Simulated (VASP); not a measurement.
# LiGa3 (Pm-3m) in VASP: single point with PBEsol

Aim: the single point of LiGa3 with PBEsol.

Program: VASP 6.6.1. These are calculated values, not measurements. Logs are shortened: lines on timing, memory, paths and dates and some standing lists are left out, and cuts for length are marked.

**1. The cell of the first run**

It takes space group Pm-3m (No. 221, cubic). Conventional cell: a = 4.072 Å, b = 4.072 Å, c = 4.072 Å, α = 90.00°, β = 90.00°, γ = 90.00°. Li (site symmetry m-3m) has 12 Ga at 2.88 Å within 3.8 Å. Within 3.8 Å of Ga (site symmetry 4/mmm) lie 4 Li at 2.88 Å and 8 Ga at 2.88 Å.

**2. Single point, PBEsol**

File INCAR:

```
SYSTEM = LiGa3
ALGO = Normal ; EDIFF = 1E-7
ENCUT = 520 ; GGA = PS
ISIF = 2 ; ISMEAR = -1
LASPH = .TRUE. ; LCHARG = .FALSE.
LREAL = .FALSE. ; LWAVE = .FALSE.
NBANDS = 29 ; NELM = 80
PREC = Accurate ; SIGMA = 0.05
```

File KPOINTS:

```
k-points
0
G
  5 5 5
  0 0 0
```

File POSCAR:

```
LiGa3
1.0
    4.0715480000      0.0000000000      0.0000000000
    0.0000000000      4.0715480000      0.0000000000
    0.0000000000      0.0000000000      4.0715480000
Li Ga
1 3
Direct
    0.0000000000      0.0000000000      0.0000000000
    0.5000000000      0.0000000000      0.5000000000
    0.0000000000      0.5000000000      0.5000000000
    0.5000000000      0.5000000000      0.0000000000
```

Potentials or basis: VASP PAW PBE potentials, release 64 (Li_sv, Ga_d).

Command:

```bash
$ cat potpaw_PBE.64/Li_sv/POTCAR potpaw_PBE.64/Ga_d/POTCAR > POTCAR
$ mpirun -np 1 vasp_std > vasp.out
```

OUTCAR:

```text
SYSTEM = LiGa3
   EDIFF = 1E-7
   ENCUT = 520
   GGA = PS
   ISIF = 2
   ISMEAR = -1
   LASPH = .TRUE.
   LREAL = .FALSE.
   NELM = 80
   PREC = Accurate

 ion  position               nearest neighbor table
   1  0.000  0.000  0.000-
   2  0.500  0.000  0.500-   3 2.88   4 2.88   4 2.88   3 2.88   4 2.88   4 2.88   3 2.88   3 2.88

   3  0.000  0.500  0.500-   2 2.88   4 2.88   4 2.88   2 2.88   2 2.88   4 2.88   4 2.88   2 2.88

   4  0.500  0.500  0.000-   2 2.88   3 2.88   2 2.88   3 2.88   2 2.88   2 2.88   3 2.88   3 2.88

  LATTYP: Found a simple cubic cell.
 ALAT       =     4.0715480000

  Lattice vectors:

 A1 = (   4.0715480000,   0.0000000000,   0.0000000000)
 A2 = (   0.0000000000,   4.0715480000,   0.0000000000)
 A3 = (   0.0000000000,   0.0000000000,   4.0715480000)

Analysis of symmetry for initial positions (statically):
=====================================================================
 Subroutine PRICEL returns:
 Original cell was already a primitive cell.

 Routine SETGRP: Setting up the symmetry group for a
 simple cubic supercell.

 Subroutine GETGRP returns: Found 48 space group operations
 (whereof 48 operations were pure point group operations)
 out of a pool of 48 trial point group operations.

The static configuration has the point symmetry O_h .

Analysis of symmetry for dynamics (positions and initial velocities):
=====================================================================
 Subroutine PRICEL returns:
 Original cell was already a primitive cell.

 Routine SETGRP: Setting up the symmetry group for a
 simple cubic supercell.

 Subroutine GETGRP returns: Found 48 space group operations
 (whereof 48 operations were pure point group operations)
 out of a pool of 48 trial point group operations.

The dynamic configuration has the point symmetry O_h .

 Subroutine INISYM returns: Found 48 space group operations
 (whereof 48 operations are pure point group operations),
 and found     1 'primitive' translations

----------------------------------------------------------------------------------------

                                     Primitive cell

  volume of cell :      67.4961
[... 71 lines left out ...]
   ICHARG =      2    charge: 1-file 2-atom 10-const
   ISPIN  =      1    spin polarized calculation?
   LNONCOLLINEAR =      F non collinear calculations
   LSORBIT =      F    spin-orbit coupling
   LASPH  =      T    aspherical Exc in radial PAW
   ENCUT  =  520.0 eV  38.22 Ry    6.18 a.u.   7.57  7.57  7.57*2*pi/ulx,y,z
   NELM   =     80;   NELMIN=  2; NELMDL= -5     # of ELM steps
   EDIFF  = 0.1E-06   stopping-criterion for ELM
   LREAL  =      F    real-space projection
   EDIFFG = 0.1E-05   stopping-criterion for IOM
   NSW    =      0    number of steps for IOM
   IBRION =     -1    ionic relax: 0-MD 1-quasi-New 2-CG
   NFREE  =      0    steps in history (QN), initial steepest desc. (CG)
   ISIF   =      2    stress and relaxation
   ISYM   =      2    0-nonsym 1-usesym 2-fastsym
   POTIM  = 0.5000    time-step for ionic-motion
   TEBEG  =    0.0;   TEEND  =   0.0 temperature during run
   PSTRESS=    0.0 pullay stress
   NELECT =      42.0000    total number of electrons
   NUPDOWN=      -1.0000    fix difference up-down
   EMIN   =  10.00;   EMAX   =-10.00  energy-range for DOS
   EFERMI =   0.00;   METHOD = LEGACY
   ISMEAR =    -1;   SIGMA  =   0.05  broadening in eV -4-tet -1-fermi 0-gaus
   EFERMI_NEDOS =   21; number of points for ismear=-14 and -15
   IALGO  =     38    algorithm
   IMIX   =      4    mixing-type and parameters
     AMIX     =   0.40;   BMIX     =  1.00
     AMIX_MAG =   1.60;   BMIX_MAG =  1.00
  volume/ion in A,a.u.               =      16.87       113.87
  Fermi-wavevector in a.u.,A,eV,Ry     =   1.397650  2.641175 26.577960  1.953425
  Thomas-Fermi vector in A             =   2.520885
   LORBIT       =      0    0 simple, 1 ext, 2 COOP (PROOUT), +10 PAW based schemes
   GGA     = PS    functional components
   LHFCALC =     F    Hartree Fock is set to
   AEXX    =    0.0000 exact exchange contribution
   IVDW    =     0    specifies the selected vdW correction
   LEPSILON=     F    determine dielectric tensor
   LRPA    =     F    only Hartree local field effects (RPA)
 non-spin polarized calculation
  energy-cutoff  :      520.00
  volume of cell :       67.50
 maximum number of plane-waves:      1839
 NGX is ok and might be reduce to    30
   NGX = 15   NGY = 15   NGZ = 15

 number of electron      42.0000084 magnetization

 Free energy of the ion-electron system (eV)
  ---------------------------------------------------
  ext. energy  EPLUGINS =         0.00000000
  ---------------------------------------------------
  free energy    TOTEN  =       -12.64635693 eV

  energy without entropy =      -12.61087421  energy(sigma->0) =      -12.62861557

 E-fermi :   5.0186     XC(G=0): -10.7249

 val. band max:        4.9911705974   @ k =   0.4000   0.2000   0.0000
 cond. band min:       5.0417118830   @ k =   0.2000   0.2000   0.0000
 fundamental gap:      0.0505412856
 Fermi energy:         5.0185701966

 k-point     1 :       0.0000    0.0000    0.0000
  band No.  band energies     occupation
      1     -40.6908      2.00000
      2     -10.0129      2.00000
      3      -9.9889      2.00000
      4      -9.9889      2.00000
      5      -9.9889      2.00000
      6      -9.8613      2.00000
[... 309 lines left out ...]
     28      15.6668      0.00000
     29      15.6672      0.00000

------------------------ aborting loop because EDIFF is reached ----------------------------------------

  FORCE on cell =-STRESS in cart. coord.  units (eV):
  Direction    XX          YY          ZZ          XY          YZ          ZX
  --------------------------------------------------------------------------------------
  -------------------------------------------------------------------------------------
  Total       -1.1953266     -1.1953266     -1.1953266      0.0000000      0.0000000     -0.0000000
  in kB      -28.3738640    -28.3738640    -28.3738640      0.0000000      0.0000000     -0.0000000
  external PRESSURE =     -28.3738640 kB  Pullay stress =       0.0000000 kB

 VOLUME and BASIS-vectors are now :
 -----------------------------------------------------------------------------
  energy-cutoff  :      520.00
  volume of cell :       67.50
      direct lattice vectors                 reciprocal lattice vectors
     4.071548000  0.000000000  0.000000000     0.245606831  0.000000000  0.000000000
     0.000000000  4.071548000  0.000000000     0.000000000  0.245606831  0.000000000
     0.000000000  0.000000000  4.071548000     0.000000000  0.000000000  0.245606831

 POSITION                                       TOTAL-FORCE (eV/Angst)
 -----------------------------------------------------------------------------------
      0.00000      0.00000      0.00000         0.000000      0.000000      0.000000
      2.03577      0.00000      2.03577         0.000000      0.000000      0.000000
      0.00000      2.03577      2.03577         0.000000      0.000000      0.000000
      2.03577      2.03577      0.00000         0.000000      0.000000      0.000000
 -----------------------------------------------------------------------------------
    total drift:                                0.000000      0.000000     -0.000000

  FREE ENERGIE OF THE ION-ELECTRON SYSTEM (eV)
  ---------------------------------------------------
  free  energy   TOTEN  =       -12.6463569328 eV

  energy  without entropy=      -12.6108742116  energy(sigma->0) =      -12.62861557
```

stdout:

```text
POSCAR found type information on POSCAR LiGa
 POSCAR found :  2 types and       4 ions
 scaLAPACK will be used
 -----------------------------------------------------------------------------
|                                                                             |
|                                                                             |
|     You enforced a specific xc type in the INCAR file but a different       |
|     I HOPE YOU KNOW WHAT YOU ARE DOING!                                     |
|                                                                             |
 -----------------------------------------------------------------------------

 LDA part: xc-table for (Slater+PW92), standard interpolation
 POSCAR, INCAR and KPOINTS ok, starting setup
 FFT: planning ... GRIDC
 FFT: planning ... GRID_SOFT
 FFT: planning ... GRID
 WAVECAR not read
 entering main loop
```

Wall time 13 s (1 thread of AMD EPYC 7R13 (Zen 3), shared host); peak memory 0.14 GiB.

Results:

| Item | Value |
| --- | --- |
| Free energy | -12.6464 eV |
| Band gap on the k mesh | zero (bands 21 and 22 overlap by 3.76 eV) |

Levels at points of the mesh, in eV from the Fermi level:
```tsv
k point	band 17	band 18	band 19	band 20	band 21	band 22	band 23	band 24	band 25	band 26
(0.00, 0.00, 0.00)	-10.57	-1.91	-1.91	-1.91	-1.76	-1.76	3.17	5.86	5.86	5.86
```

Caveat: the cutoff is under 1.25 times the usual one of these potentials, so pressure, stress and relaxed cells hold a basis-set (Pulay) error; the PAW data sets were made with another functional, which shifts forces and pressure a little.
